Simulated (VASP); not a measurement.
# Y in VASP: electric field gradients with PBEsol

Aim: the electric field gradients of Y with PBEsol.

Everything below comes from runs of VASP 6.6.1. Logs are shortened: lines on timing, memory, paths and dates and some standing lists are left out, and cuts for length are marked.

### 1 The cell of the first run

The cell holds a slab with vacuum, 16 atoms: a = 5.731 Å, b = 6.317 Å, c = 28.766 Å, α = 90.00°, β = 90.00°, γ = 90.00°.

### 2 Electric field gradients, PBEsol

INCAR reads:

```
SYSTEM = Y
  PREC = Accurate
  ENCUT = 520
  EDIFF = 1E-8
  ISMEAR = -1
  SIGMA = 0.05
  LREAL = Auto
  LASPH = .TRUE.
  NELM = 100
  ALGO = Normal
  ISIF = 2
  LWAVE = .FALSE.
  LCHARG = .FALSE.
  GGA = PS
  LEFG = .TRUE.
  NBANDS = 102
  KPAR = 4
```

KPOINTS reads:

```
Automatic mesh
0
G
  8 6 1
  0 0 0
```

POSCAR reads:

```
Y
1.0
    5.7306000000      0.0000000000      0.0000000000
    0.0000000000      6.3174821156      0.0000000000
    0.0000000000      0.0000000000     28.7659000001
Y
16
Direct
    0.7500000000      0.3333333330      0.7218929360
    0.2500000000      0.6666666670      0.7218929360
    0.7500000000      0.8333333330      0.6584949540
    0.2500000000      0.1666666670      0.6584949540
    0.7500000000      0.3333333330      0.5950969720
    0.2500000000      0.6666666670      0.5950969720
    0.7500000000      0.8333333330      0.5316989910
    0.2500000000      0.1666666670      0.5316989910
    0.7500000000      0.3333333330      0.4683010090
    0.2500000000      0.6666666670      0.4683010090
    0.7500000000      0.8333333330      0.4049030280
    0.2500000000      0.1666666670      0.4049030280
    0.7500000000      0.3333333330      0.3415050460
    0.2500000000      0.6666666670      0.3415050460
    0.7500000000      0.8333333330      0.2781070640
    0.2500000000      0.1666666670      0.2781070640
```

Potentials or basis: VASP PAW PBE potentials, release 64 (Y_sv).

Run with:

```
cat potpaw_PBE.64/Y_sv/POTCAR > POTCAR
mpirun -np 4 vasp_std > vasp.out
```

OUTCAR:

```text
SYSTEM = Y
   PREC = Accurate
   ENCUT = 520
   EDIFF = 1E-8
   ISMEAR = -1
   LREAL = Auto
   LASPH = .TRUE.
   NELM = 100
   ISIF = 2
   GGA = PS

 ion  position               nearest neighbor table
   1  0.750  0.333  0.722-   2 3.56   2 3.56   4 3.56   4 3.56   3 3.65   3 3.65   5 3.65
   2  0.250  0.667  0.722-   1 3.56   1 3.56   3 3.56   3 3.56   4 3.65   4 3.65   6 3.65
   3  0.750  0.833  0.658-   4 3.56   4 3.56   6 3.56   6 3.56   2 3.56   2 3.56   7 3.65   5 3.65
                             5 3.65   1 3.65   1 3.65
   4  0.250  0.167  0.658-   3 3.56   3 3.56   5 3.56   5 3.56   1 3.56   1 3.56   8 3.65   6 3.65
                             6 3.65   2 3.65   2 3.65
   5  0.750  0.333  0.595-   8 3.56   8 3.56   6 3.56   6 3.56   4 3.56   4 3.56   7 3.65   7 3.65
                             9 3.65   3 3.65   3 3.65   1 3.65
   6  0.250  0.667  0.595-   7 3.56   7 3.56   5 3.56   5 3.56   3 3.56   3 3.56   8 3.65   8 3.65
                            10 3.65   4 3.65   4 3.65   2 3.65
   7  0.750  0.833  0.532-   6 3.56   6 3.56   8 3.56   8 3.56  10 3.56  10 3.56   5 3.65   5 3.65
                             3 3.65  11 3.65   9 3.65   9 3.65
   8  0.250  0.167  0.532-   5 3.56   5 3.56   7 3.56   7 3.56   9 3.56   9 3.56   6 3.65   6 3.65
                             4 3.65  12 3.65  10 3.65  10 3.65
   9  0.750  0.333  0.468-  12 3.56  12 3.56  10 3.56  10 3.56   8 3.56   8 3.56  11 3.65  11 3.65
                             5 3.65  13 3.65   7 3.65   7 3.65
  10  0.250  0.667  0.468-  11 3.56  11 3.56   9 3.56   9 3.56   7 3.56   7 3.56  12 3.65  12 3.65
                             6 3.65  14 3.65   8 3.65   8 3.65
  11  0.750  0.833  0.405-  10 3.56  10 3.56  12 3.56  12 3.56  14 3.56  14 3.56   9 3.65   9 3.65
                             7 3.65  13 3.65  13 3.65  15 3.65
  12  0.250  0.167  0.405-   9 3.56   9 3.56  11 3.56  11 3.56  13 3.56  13 3.56  10 3.65  10 3.65
                             8 3.65  14 3.65  14 3.65  16 3.65
  13  0.750  0.333  0.342-  14 3.56  14 3.56  12 3.56  12 3.56  16 3.56  16 3.56   9 3.65  11 3.65
                            11 3.65  15 3.65  15 3.65
  14  0.250  0.667  0.342-  13 3.56  13 3.56  11 3.56  11 3.56  15 3.56  15 3.56  10 3.65  12 3.65
                            12 3.65  16 3.65  16 3.65
  15  0.750  0.833  0.278-  16 3.56  16 3.56  14 3.56  14 3.56  13 3.65  13 3.65  11 3.65
  16  0.250  0.167  0.278-  15 3.56  15 3.56  13 3.56  13 3.56  14 3.65  14 3.65  12 3.65

  LATTYP: Found a simple orthorhombic cell.
 ALAT       =     5.7306000000
 B/A-ratio  =     1.1024119840
 C/A-ratio  =     5.0197012529

  Lattice vectors:

 A1 = (   5.7306000000,   0.0000000000,   0.0000000000)
 A2 = (   0.0000000000,   6.3174821156,   0.0000000000)
 A3 = (   0.0000000000,   0.0000000000,  28.7659000001)

Analysis of symmetry for initial positions (statically):
=====================================================================
 Subroutine PRICEL returns:
 Original cell was already a primitive cell.

 Routine SETGRP: Setting up the symmetry group for a
 simple orthorhombic supercell.

 Subroutine GETGRP returns: Found  8 space group operations
 (whereof  2 operations were pure point group operations)
 out of a pool of  8 trial point group operations.

The static configuration has the point symmetry C_2 .
 The point group associated with its full space group is D_2h.

Analysis of symmetry for dynamics (positions and initial velocities):
=====================================================================
 Subroutine PRICEL returns:
 Original cell was already a primitive cell.

 Routine SETGRP: Setting up the symmetry group for a
 simple orthorhombic supercell.

 Subroutine GETGRP returns: Found  8 space group operations
 (whereof  2 operations were pure point group operations)
 out of a pool of  8 trial point group operations.

The dynamic configuration has the point symmetry C_2 .
 The point group associated with its full space group is D_2h.

 Subroutine INISYM returns: Found  8 space group operations
 (whereof  2 operations are pure point group operations),
 and found     1 'primitive' translations

----------------------------------------------------------------------------------------

                                     Primitive cell

  volume of cell :    1041.4108

  direct lattice vectors                    reciprocal lattice vectors
     5.730600000  0.000000000  0.000000000     0.174501797  0.000000000  0.000000000
     0.000000000  6.317482116  0.000000000     0.000000000  0.158290911  0.000000000
     0.000000000  0.000000000 28.765900000     0.000000000  0.000000000  0.034763383

  length of vectors
     5.730600000  6.317482116 28.765900000     0.174501797  0.158290911  0.034763383

  position of ions in fractional coordinates (direct lattice)
     0.750000000  0.333333333  0.721892936
     0.250000000  0.666666667  0.721892936
     0.750000000  0.833333333  0.658494954
     0.250000000  0.166666667  0.658494954
     0.750000000  0.333333333  0.595096972
     0.250000000  0.666666667  0.595096972
[... 8 lines left out ...]
     0.750000000  0.833333333  0.278107064
[... 81 lines left out ...]
   ISPIN  =      1    spin polarized calculation?
   LNONCOLLINEAR =      F non collinear calculations
   LSORBIT =      F    spin-orbit coupling
   LASPH  =      T    aspherical Exc in radial PAW
   ENCUT  =  520.0 eV  38.22 Ry    6.18 a.u.  10.66 11.75 53.49*2*pi/ulx,y,z
   NELM   =    100;   NELMIN=  2; NELMDL= -5     # of ELM steps
   EDIFF  = 0.1E-07   stopping-criterion for ELM
   LREAL  =      T    real-space projection
   EDIFFG = 0.1E-06   stopping-criterion for IOM
   NSW    =      0    number of steps for IOM
   IBRION =     -1    ionic relax: 0-MD 1-quasi-New 2-CG
   NFREE  =      0    steps in history (QN), initial steepest desc. (CG)
   ISIF   =      2    stress and relaxation
   ISYM   =      2    0-nonsym 1-usesym 2-fastsym
   POTIM  = 0.5000    time-step for ionic-motion
   TEBEG  =    0.0;   TEEND  =   0.0 temperature during run
   PSTRESS=    0.0 pullay stress
   NELECT =     176.0000    total number of electrons
   NUPDOWN=      -1.0000    fix difference up-down
   EMIN   =  10.00;   EMAX   =-10.00  energy-range for DOS
   EFERMI =   0.00;   METHOD = LEGACY
   ISMEAR =    -1;   SIGMA  =   0.05  broadening in eV -4-tet -1-fermi 0-gaus
   EFERMI_NEDOS =   21; number of points for ismear=-14 and -15
   IALGO  =     38    algorithm
   IMIX   =      4    mixing-type and parameters
     AMIX     =   0.40;   BMIX     =  1.00
     AMIX_MAG =   1.60;   BMIX_MAG =  1.00
  volume/ion in A,a.u.               =      65.09       439.24
  Fermi-wavevector in a.u.,A,eV,Ry     =   0.905118  1.710424 11.146409  0.819238
  Thomas-Fermi vector in A             =   2.028647
   LORBIT       =      0    0 simple, 1 ext, 2 COOP (PROOUT), +10 PAW based schemes
   GGA     = PS    functional components
   LHFCALC =     F    Hartree Fock is set to
   AEXX    =    0.0000 exact exchange contribution
   IVDW    =     0    specifies the selected vdW correction
   LEPSILON=     F    determine dielectric tensor
   LRPA    =     F    only Hartree local field effects (RPA)
 non-spin polarized calculation
  energy-cutoff  :      520.00
  volume of cell :     1041.41
 maximum number of plane-waves:     28108
 NGX is ok and might be reduce to    48
   NGX = 21   NGY = 23   NGZ =107

 number of electron     176.0000007 magnetization

 Free energy of the ion-electron system (eV)
  ---------------------------------------------------
  ext. energy  EPLUGINS =         0.00000000
  ---------------------------------------------------
  free energy    TOTEN  =      -103.75958081 eV

  energy without entropy =     -103.49397544  energy(sigma->0) =     -103.62677812

 E-fermi :   0.0512     XC(G=0):  -5.5379

 val. band max:        0.0509799418   @ k =   0.2500   0.3333   0.0000
 cond. band min:       0.0598910646   @ k =   0.0000   0.5000   0.0000
 fundamental gap:      0.0089111228
 Fermi energy:         0.0511863195

 k-point     1 :       0.0000    0.0000    0.0000
  band No.  band energies     occupation
      1     -43.3524      2.00000
      2     -43.3524      2.00000
      3     -43.3289      2.00000
      4     -43.3289      2.00000
      5     -42.5520      2.00000
      6     -42.5420      2.00000
[... 2049 lines left out ...]
     99       0.8862      0.00000
    100       0.8862      0.00000
 [bands above 100 left out]

------------------------ aborting loop because EDIFF is reached ----------------------------------------

  FORCE on cell =-STRESS in cart. coord.  units (eV):
  Direction    XX          YY          ZZ          XY          YZ          ZX
  --------------------------------------------------------------------------------------
  -------------------------------------------------------------------------------------
  Total      -13.7914921    -11.2749056     -9.5831530      0.0000000      0.0000000      0.0000000
  in kB      -21.2177708    -17.3460828    -14.7433753      0.0000000      0.0000000      0.0000000
  external PRESSURE =     -17.7690763 kB  Pullay stress =       0.0000000 kB

 VOLUME and BASIS-vectors are now :
 -----------------------------------------------------------------------------
  energy-cutoff  :      520.00
  volume of cell :     1041.41
      direct lattice vectors                 reciprocal lattice vectors
     5.730600000  0.000000000  0.000000000     0.174501797  0.000000000  0.000000000
     0.000000000  6.317482116  0.000000000     0.000000000  0.158290911  0.000000000
     0.000000000  0.000000000 28.765900000     0.000000000  0.000000000  0.034763383

 POSITION                                       TOTAL-FORCE (eV/Angst)
 -----------------------------------------------------------------------------------
      4.29795      2.10583     20.76590         0.000000     -0.216105     -0.474124
      1.43265      4.21165     20.76590        -0.000000      0.216105     -0.474124
      4.29795      5.26457     18.94220         0.000000     -0.191640     -0.037132
      1.43265      1.05291     18.94220         0.000000      0.191640     -0.037132
      4.29795      2.10583     17.11850         0.000000     -0.042369      0.290011
      1.43265      4.21165     17.11850        -0.000000      0.042369      0.290011
[... 8 lines left out ...]
      4.29795      5.26457      8.00000         0.000000     -0.216105      0.474124
      1.43265      1.05291      8.00000         0.000000      0.216105      0.474124
 -----------------------------------------------------------------------------------
    total drift:                                0.000000     -0.000000     -0.000000

  FREE ENERGIE OF THE ION-ELECTRON SYSTEM (eV)
  ---------------------------------------------------
  free  energy   TOTEN  =      -103.7595808059 eV

  energy  without entropy=     -103.4939754381  energy(sigma->0) =     -103.62677812

 Electric field gradients (V/A^2)
---------------------------------------------------------------------
 ion       V_xx      V_yy      V_zz      V_xy      V_xz      V_yz
---------------------------------------------------------------------
   1      -6.837   -21.797    28.633    -0.000     0.000    -5.719
   2      -6.837   -21.797    28.633     0.000     0.000     5.719
   3      26.605   -34.352     7.747     0.000     0.000    -8.776
   4      26.605   -34.352     7.747     0.000    -0.000     8.776
   5      21.000   -11.545    -9.455    -0.000    -0.000    -1.976
   6      21.000   -11.545    -9.455     0.000     0.000     1.976
[... 8 lines left out ...]
  15      -6.837   -21.797    28.633     0.000    -0.000     5.719
  16      -6.837   -21.797    28.633    -0.000    -0.000    -5.719
---------------------------------------------------------------------

 Electric field gradients after diagonalization (V/A^2)
 (convention: |V_zz| > |V_xx| > |V_yy|)
----------------------------------------------------------------------
 ion       V_xx      V_yy      V_zz     asymmetry (V_yy - V_xx)/ V_zz
----------------------------------------------------------------------
   1     -22.437    -6.837    29.274       0.533
   2     -22.437    -6.837    29.274       0.533
   3      26.605     9.503   -36.108       0.474
   4      26.605     9.503   -36.108       0.474
   5     -12.735    -8.265    21.000       0.213
   6     -12.735    -8.265    21.000       0.213
[... 8 lines left out ...]
  15     -22.437    -6.837    29.274       0.533
  16     -22.437    -6.837    29.274       0.533
----------------------------------------------------------------------

           NMR quadrupolar parameters

 Cq : quadrupolar parameter    Cq=e*Q*V_zz/h
 eta: asymmetry parameters     (V_yy - V_xx)/ V_zz
 Q  : nuclear electric quadrupole moment in mb (millibarn)
----------------------------------------------------------------------
 ion       Cq(MHz)       eta       Q (mb)
----------------------------------------------------------------------
   1       0.071       0.533       1.000
   2       0.071       0.533       1.000
   3      -0.087       0.474       1.000
   4      -0.087       0.474       1.000
   5       0.051       0.213       1.000
   6       0.051       0.213       1.000
[... 8 lines left out ...]
  15       0.071       0.533       1.000
  16       0.071       0.533       1.000
----------------------------------------------------------------------
```

It took 33 min on 4 MPI ranks of AMD EPYC 9R45 (Zen 5), shared host; peak memory 1.8 GiB.

Results:

| Quantity | Value |
| --- | --- |
| Free energy | -103.7596 eV |
| Largest force | 0.521 eV/Å |
| Band gap on the k mesh | zero (bands 88 and 89 overlap by 0.44 eV) |
| Largest electric field gradient by atom | Y +29.3, -36.1, +21.0, +27.6 (each value once) V/Å² |

Forces on the atoms (eV/Å):
```
Y    0.000 -0.216 -0.474
Y    0.000  0.216 -0.474
Y    0.000 -0.192 -0.037
Y    0.000  0.192 -0.037
Y    0.000 -0.042  0.290
Y    0.000  0.042  0.290
Y    0.000  0.032  0.016
Y    0.000 -0.032  0.016
Y    0.000  0.032 -0.016
Y    0.000 -0.032 -0.016
Y    0.000 -0.042 -0.290
Y    0.000  0.042 -0.290
Y    0.000 -0.192  0.037
Y    0.000  0.192  0.037
Y    0.000 -0.216  0.474
Y    0.000  0.216  0.474
```

Electric field gradients, principal values (V/Å²):
```tsv
atom	least	middle	greatest (by size)
1 Y	-6.837	-22.437	29.274
2 Y	-6.837	-22.437	29.274
3 Y	9.503	26.605	-36.108
4 Y	9.503	26.605	-36.108
5 Y	-8.265	-12.735	21.000
6 Y	-8.265	-12.735	21.000
7 Y	-12.275	-15.335	27.610
8 Y	-12.275	-15.335	27.610
9 Y	-12.275	-15.335	27.610
10 Y	-12.275	-15.335	27.610
11 Y	-8.265	-12.735	21.000
12 Y	-8.265	-12.735	21.000
13 Y	9.503	26.605	-36.108
14 Y	9.503	26.605	-36.108
15 Y	-6.837	-22.437	29.274
16 Y	-6.837	-22.437	29.274
```

Caveat: without QUAD_EFG the Cq values of the log hold for a quadrupole moment of 1 mb, not for the nuclei; the PAW data sets were made with another functional, which shifts forces and pressure a little.
